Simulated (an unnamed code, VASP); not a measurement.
# CoP3 (Im-3): VASP beside the unnamed code, part 2 of 2

Aim: how closely do two programs agree when they are given the same cell, functional and k mesh? The cell is taken from a series of runs on this material, whose earlier steps may have relaxed, scaled, displaced or heated it; both programs get it as it stands.

VASP 6.6.1 and the unnamed code.

So far: The starting structure; the unnamed code: relaxation of cell and atoms, r2SCAN.

## Step 3: VASP: relaxation of cell and atoms, r2SCAN

Level of this step: r2SCAN, no spin polarisation; plane waves and PAW (Co, P) (VASP).

The same cell, functional, mesh and smearing now go to VASP, with its own data sets.

Lines of VASP's logs that name or quote its potential files are left out.

Input file INCAR:

```
SYSTEM = CoP3
PREC = Accurate
ENCUT = 660
EDIFF = 1E-07
NELM = 120
ISMEAR = -1
SIGMA = 0.05
LREAL = .FALSE.
ALGO = Normal
METAGGA = R2SCAN
LASPH = .TRUE.
NBANDS = 64
LORBIT = 11
LWAVE = .FALSE.
LCHARG = .FALSE.
ISIF = 3
IBRION = 2
NSW = 80
EDIFFG = -0.005
GGA_COMPAT = .FALSE.
NELMIN = 4
LMIXTAU = .TRUE.
KPAR = 4
```

Input file POSCAR:

```
CoP3
1.0
   -3.8415610000      3.8415610000      3.8415610000
    3.8415610000     -3.8415610000      3.8415610000
    3.8415610000      3.8415610000     -3.8415610000
Co P
4 12
Direct
    0.0000000000      0.0000000000      0.5000000000
    0.0000000000      0.5000000000      0.0000000000
    0.5000000000      0.0000000000      0.0000000000
    0.5000000000      0.5000000000      0.5000000000
    0.8547879365      0.6519893866      0.5067773231
    0.8547879365      0.3480106134      0.2027985499
    0.1452120635      0.6519893866      0.7972014501
    0.3480106134      0.4932226769      0.1452120635
    0.1452120635      0.3480106134      0.4932226769
    0.6519893866      0.7972014501      0.1452120635
    0.2027985499      0.8547879365      0.3480106134
    0.6519893866      0.5067773231      0.8547879365
    0.7972014501      0.1452120635      0.6519893866
    0.3480106134      0.2027985499      0.8547879365
    0.5067773231      0.8547879365      0.6519893866
    0.4932226769      0.1452120635      0.3480106134
```

Input file KPOINTS:

```
Automatic mesh
0
Gamma
7 7 7
0 0 0
```

The projector-augmented-wave data sets are Co and P (PBE family, release 64).

The run is started by

```bash
mpirun -np 4 vasp_std
```

Numbers of over 12 decimals in the logs are rounded to 6 here.

The log of the run:

```text
[banner, memory and clock lines left out]
running    4 mpi-ranks, on    1 nodes
 distrk:  each k-point on    1 cores,    4 groups
 distr:  one band on    1 cores,    1 groups

 POSCAR found type information on POSCAR CoP
 POSCAR found :  2 types and      16 ions
|                                                                             |
|               ----> ADVICE to this user running VASP <----                  |
|                                                                             |
|     You enforced a specific xc type in the INCAR file but a different       |
|     [... a line on the potential file left out ...]
|     I HOPE YOU KNOW WHAT YOU ARE DOING!                                     |
|                                                                             |

 LDA part: xc-table for (None), standard interpolation
 POSCAR, INCAR and KPOINTS ok, starting setup
 FFT: planning ... GRIDC
 FFT: planning ... GRID_SOFT
 FFT: planning ... GRID
 WAVECAR not read
 entering main loop
       N       E                     dE             d eps       ncg     rms          rms(c)
DAV:   1     0.786205650446E+03    0.78621E+03   -0.47367E+04  3072   0.186E+03
DAV:   2    -0.722678062525E+02   -0.85847E+03   -0.81418E+03  3088   0.422E+02
DAV:   3    -0.186220055906E+03   -0.11395E+03   -0.10469E+03  3696   0.158E+02
DAV:   4    -0.193755984327E+03   -0.75359E+01   -0.73979E+01  3792   0.394E+01
DAV:   5    -0.194119493275E+03   -0.36351E+00   -0.36245E+00  4304   0.805E+00    0.387E+01
DAV:   6    -0.210374077069E+03   -0.16255E+02   -0.25375E+02  4008   0.184E+02    0.597E+01
DAV:   7    -0.166735971985E+03    0.43638E+02   -0.89738E+01  3864   0.134E+02    0.177E+01
DAV:   8    -0.168890292837E+03   -0.21543E+01   -0.35211E+01  4688   0.384E+01    0.101E+01
DAV:   9    -0.168616464977E+03    0.27383E+00   -0.27806E+00  4368   0.150E+01    0.314E+00
DAV:  10    -0.168859492564E+03   -0.24303E+00   -0.62031E-01  4248   0.493E+00    0.212E+00
DAV:  11    -0.168822514318E+03    0.36978E-01   -0.14435E-01  3632   0.277E+00    0.967E-01
DAV:  12    -0.168874901635E+03   -0.52387E-01   -0.11699E-01  3416   0.224E+00    0.666E-01
DAV:  13    -0.168879465906E+03   -0.45643E-02   -0.11668E-02  4152   0.933E-01    0.413E-01
DAV:  14    -0.168879954169E+03   -0.48826E-03   -0.24011E-03  4496   0.272E-01    0.220E-01
DAV:  15    -0.168879120363E+03    0.83381E-03   -0.33197E-03  4104   0.644E-01    0.104E-01
DAV:  16    -0.168879778784E+03   -0.65842E-03   -0.13543E-03  3584   0.322E-01    0.179E-02
DAV:  17    -0.168879817136E+03   -0.38352E-04   -0.59595E-05  3728   0.381E-02    0.744E-03
DAV:  18    -0.168879825460E+03   -0.83243E-05   -0.97074E-06  3696   0.188E-02    0.492E-03
DAV:  19    -0.168879825998E+03   -0.53816E-06   -0.99134E-07  4064   0.881E-03    0.166E-03
DAV:  20    -0.168879825911E+03    0.86749E-07   -0.42968E-07  3264   0.465E-03
   1 F= -.16887983E+03 E0= -.16887880E+03  d E =-.168880E+03
 curvature:   0.00 expect dE= 0.000E+00 dE for cont linesearch  0.000E+00
 trial: gam= 0.00000 g(F)=  0.592E-04 g(S)=  0.474E-05 ort = 0.000E+00 (trialstep = 0.100E+01)
 search vector abs. value=  0.639E-04
 bond charge predicted
       N       E                     dE             d eps       ncg     rms          rms(c)
DAV:   1    -0.168879857826E+03   -0.31828E-04   -0.22152E-03  3816   0.237E-01    0.575E-02
DAV:   2    -0.168879975221E+03   -0.11739E-03   -0.76792E-04  4560   0.333E-01    0.898E-02
DAV:   3    -0.168879856230E+03    0.11899E-03   -0.34802E-04  4272   0.265E-01    0.165E-02
DAV:   4    -0.168879857608E+03   -0.13787E-05   -0.29821E-05  3536   0.221E-02    0.110E-02
DAV:   5    -0.168879857274E+03    0.33464E-06   -0.33960E-06  4384   0.232E-02    0.273E-03
DAV:   6    -0.168879857834E+03   -0.55999E-06   -0.89307E-07  3720   0.624E-03    0.168E-03
DAV:   7    -0.168879857782E+03    0.52240E-07   -0.17445E-07  2304   0.223E-03
   2 F= -.16887986E+03 E0= -.16887882E+03  d E =-.318703E-04
 trial-energy change:   -0.000032  1 .order   -0.000030   -0.000064    0.000003
 step:   0.9584(harm=  0.9531)  dis= 0.00040  next Energy=  -168.879858 (dE=-0.319E-04)
 reached required accuracy - stopping structural energy minimisation
```

Hardware: 4 MPI ranks of Intel Xeon Platinum 8375C at 2.90GHz (Ice Lake), shared host.

From OUTCAR (step 3):

```text
ion  position               nearest neighbor table
   1  0.000  0.000  0.500-  10 2.21  14 2.21   5 2.21  11 2.21  13 2.21   9 2.21
   2  0.000  0.500  0.000-   6 2.21   7 2.21  11 2.21  13 2.21  12 2.21   8 2.21
   3  0.500  0.000  0.000-   6 2.21   7 2.21  10 2.21  14 2.21  15 2.21  16 2.21
   4  0.500  0.500  0.500-   5 2.21   8 2.21   9 2.21  12 2.21  15 2.21  16 2.21
   5  0.855  0.652  0.507-   4 2.21   1 2.21   7 2.23   6 2.34
   6  0.855  0.348  0.203-   2 2.21   3 2.21   9 2.23   5 2.34
   7  0.145  0.652  0.797-   2 2.21   3 2.21   5 2.23   9 2.34
   8  0.348  0.493  0.145-   4 2.21   2 2.21  14 2.23  10 2.34
   9  0.145  0.348  0.493-   4 2.21   1 2.21   6 2.23   7 2.34
  10  0.652  0.797  0.145-   1 2.21   3 2.21  12 2.23   8 2.34
  11  0.203  0.855  0.348-   2 2.21   1 2.21  16 2.23  15 2.34
  12  0.652  0.507  0.855-   4 2.21   2 2.21  10 2.23  14 2.34
  13  0.797  0.145  0.652-   2 2.21   1 2.21  15 2.23  16 2.34
  14  0.348  0.203  0.855-   1 2.21   3 2.21   8 2.23  12 2.34
  15  0.507  0.855  0.652-   4 2.21   3 2.21  13 2.23  11 2.34
  16  0.493  0.145  0.348-   4 2.21   3 2.21  11 2.23  13 2.34

  LATTYP: Found a body centered cubic cell.
 ALAT       =     7.6831220000

 Subroutine GETGRP returns: Found 24 space group operations
 (whereof 24 operations were pure point group operations)

The static configuration has the point symmetry T_h .

 Found     24 irreducible k-points:

   k-points           NKPTS =     24   k-points in BZ     NKDIM =     24   number of bands    NBANDS=     64

   dimension x,y,z NGX =    56 NGY =   56 NGZ =   56
   dimension x,y,z NGXF=   112 NGYF=  112 NGZF=  112

   ENCUT  =  660.0 eV  48.51 Ry    6.96 a.u.  13.94 13.94 13.94*2*pi/ulx,y,z

   NELECT =      96.0000    total number of electrons

 k-points in reciprocal lattice and weights: Automatic mesh
   0.00000000  0.00000000  0.00000000       0.003
   0.14285714  0.00000000  0.00000000       0.035
   0.28571429  0.00000000  0.00000000       0.035
   0.42857143  0.00000000  0.00000000       0.035
   0.14285714  0.14285714  0.00000000       0.070
   0.28571429  0.14285714 -0.00000000       0.070
   0.42857143  0.00000000 -0.28571429       0.070
   0.42857143  0.14285714 -0.00000000       0.070
   0.28571429  0.28571429  0.00000000       0.070
[...]
-0.42857143 -0.42857143  0.28571429       0.023
  -0.42857143  0.42857143  0.42857143       0.017

 average (electrostatic) potential at core
       1 -84.6199       2 -84.6199       3 -84.6199       4 -84.6199       5 -83.2237
       6 -83.2237       7 -83.2237       8 -83.2237       9 -83.2237      10 -83.2237
      11 -83.2237      12 -83.2237      13 -83.2237      14 -83.2237      15 -83.2237
      16 -83.2237

 E-fermi :   9.3474

 k-point     1 :       0.0000    0.0000    0.0000
  band No.  band energies     occupation
    ...
     43       7.3673      2.00000
     44       7.3673      2.00000
     45       7.6604      2.00000
     46       7.6604      2.00000
     47       7.7813      2.00000
     48       9.6284      0.00723
     49       9.6284      0.00723
     50       9.6291      0.00712
     51      10.3010      0.00000
     52      10.3010      0.00000
    ...

 k-point     2 :       0.1429    0.0000    0.0000
  band No.  band energies     occupation
    ...
     44       7.3581      2.00000
     45       7.3672      2.00000
     46       7.4455      2.00000
     47       7.7360      2.00000
     48       9.1313      1.97384
     49       9.5737      0.02143
     50       9.7126      0.00135
     51      10.4340      0.00000
     52      10.5326      0.00000
     53      10.6899      0.00000
    ...

 k-point     3 :       0.2857    0.0000    0.0000
  band No.  band energies     occupation
    ...
     44       7.2651      2.00000
     45       7.4608      2.00000
     46       7.4941      2.00000
     47       7.6126      2.00000
     48       8.4162      2.00000
     49       9.5592      0.02855
     50       9.9191      0.00002
     51      10.4788      0.00000
     52      10.6329      0.00000
     53      10.7220      0.00000
    ...

  Total        0.0215401      0.0215401      0.0215401      0.0000000     -0.0000000      0.0000000
  in kB        0.1522174      0.1522174      0.1522174      0.0000000     -0.0000000      0.0000000
  external PRESSURE =       0.1522174 kB  Pullay stress =       0.0000000 kB

  energy-cutoff  :      660.00
  volume of cell :      226.72
      direct lattice vectors                 reciprocal lattice vectors
    -3.841295851  3.841295851  3.841295851     0.000000000  0.130164408  0.130164408
     3.841295851 -3.841295851  3.841295851     0.130164408  0.000000000  0.130164408
     3.841295851  3.841295851 -3.841295851     0.130164408  0.130164408  0.000000000

 POSITION                                       TOTAL-FORCE (eV/Angst)
 -----------------------------------------------------------------------------------
      1.92065      1.92065     -1.92065        -0.000000     -0.000000      0.000000
      1.92065     -1.92065      1.92065        -0.000000     -0.000000     -0.000000
     -1.92065      1.92065      1.92065        -0.000000     -0.000000      0.000000
      1.92065      1.92065      1.92065        -0.000000     -0.000000     -0.000000
      1.16742      2.72527      3.84130        -0.000898      0.000286      0.000000
     -1.16742      2.72527      3.84130         0.000898      0.000286      0.000000
      5.00871      1.11602      0.00000        -0.000898     -0.000286     -0.000000
      1.11602      0.00000      2.67388        -0.000286     -0.000000      0.000898
      2.67388      1.11602      0.00000         0.000898     -0.000286      0.000000
      1.11602      0.00000      5.00871        -0.000286     -0.000000     -0.000898
      3.84130     -1.16742      2.72527        -0.000000      0.000898      0.000286
      2.72527      3.84130      1.16742         0.000286     -0.000000     -0.000898
      0.00000      5.00871      1.11602        -0.000000     -0.000898     -0.000286
      2.72527      3.84130     -1.16742         0.000286     -0.000000      0.000898
      3.84130      1.16742      2.72527        -0.000000     -0.000898      0.000286
      0.00000      2.67388      1.11602        -0.000000      0.000898     -0.000286
 -----------------------------------------------------------------------------------
    total drift:                                0.000000      0.000000     -0.000000

  FREE ENERGIE OF THE ION-ELECTRON SYSTEM (eV)
  ---------------------------------------------------
  free  energy   TOTEN  =      -168.8798577815 eV

  energy  without entropy=     -168.8777872983  energy(sigma->0) =     -168.87882254

 reached required accuracy - stopping structural energy minimisation

 total charge
# of ion       s       p       d       tot
------------------------------------------
    1        0.535   0.837   7.480   8.852
    2        0.535   0.837   7.480   8.852
    3        0.535   0.837   7.480   8.852
    4        0.535   0.837   7.480   8.852
    5        1.039   1.422   0.000   2.462
    6        1.039   1.422   0.000   2.462
    7        1.039   1.422   0.000   2.462
    8        1.039   1.422   0.000   2.462
    9        1.039   1.422   0.000   2.462
   10        1.039   1.422   0.000   2.462
   11        1.039   1.422   0.000   2.462
   12        1.039   1.422   0.000   2.462
   13        1.039   1.422   0.000   2.462
   14        1.039   1.422   0.000   2.462
   15        1.039   1.422   0.000   2.462
   16        1.039   1.422   0.000   2.462
--------------------------------------------------
tot         14.608  20.419  29.921  64.947

[... 3 further parts left out ...]
```

CONTCAR:

```
CoP3
   1.00000000000000
    -3.8412958508907686    3.8412958508907686    3.8412958508907686
     3.8412958508907686   -3.8412958508907686    3.8412958508907686
     3.8412958508907686    3.8412958508907686   -3.8412958508907686
  Co              P
     4    12
Direct
     0.0000000000000000    0.0000000000000000    0.5000000000000000
     0.0000000000000000    0.5000000000000000    0.0000000000000000
     0.5000000000000000    0.0000000000000000    0.0000000000000000
     0.5000000000000000    0.5000000000000000    0.5000000000000000
     0.8547338044246217    0.6519562447525824    0.5066900491772041
     0.8547338044246217    0.3480437552474177    0.2027775596720393
     0.1452661955753783    0.6519562447525824    0.7972224403279606
     0.3480437552474177    0.4933099508227959    0.1452661955753783
     0.1452661955753783    0.3480437552474177    0.4933099508227959
     0.6519562447525824    0.7972224403279606    0.1452661955753783
     0.2027775596720393    0.8547338044246217    0.3480437552474177
     0.6519562447525824    0.5066900491772041    0.8547338044246217
     0.7972224403279606    0.1452661955753783    0.6519562447525824
     0.3480437552474177    0.2027775596720393    0.8547338044246217
     0.5066900491772041    0.8547338044246217    0.6519562447525824
     0.4933099508227959    0.1452661955753783    0.3480437552474177
```

This run has no spin polarisation, so a moment on Co, if there is one, isn't seen. The run keeps the 24 symmetry operations of its start, so it cannot find a distortion of lower symmetry.

## Step 4: Side by side

Known differences besides the potentials themselves: VASP keeps PBE cores, the unnamed code makes them for the functional; the data sets hold 128 valence electrons in the unnamed code (on its PAW soft_1 files) and 96 in VASP; the cutoff is 500 eV in the unnamed code and 660 eV in VASP; the unnamed code adds a Pulay correction to the stress that steers its cell, VASP none. Total energies have different zeros and are not compared.

Compared:

```
                                         quantity  unnamed   VASP  difference
                                      volume (Å³)  227.36  226.72     +0.28 %
edge a after relaxation, in the typed setting (Å)   6.660   6.653     +0.09 %
```

## Step 5: Outcome

| Item | Value |
| --- | --- |
| difference in volume (relaxation of cell and atoms, r2SCAN) | 0.28 % |

**Reading.** The difference in volume is 0.28 % (relaxation of cell and atoms, r2SCAN), within the 1.2 % picked in this series as the mark of a large difference, as far as the stopping tolerances let one tell. The data sets hold unlike numbers of valence electrons (128 in the unnamed code and 96 in VASP), so part of the differences may come from the potentials. How closely two codes agree says nothing of how well the functional describes the real material.

[Lines on the potential files, build, host, timing and source positions are cut from VASP's logs without a mark.]

[Logs are printed without paths, hosts, clocks, repeated set-up lines and the standing remarks that a program may print on its own settings, such as how far it seeks lower states.]

[Hosts, paths, dates, database ids (printed as entryN), source tags and the programs' standing remarks are cut or masked in the printed files.]

[VASP runs that did not converge can be left out without a line of their own.]
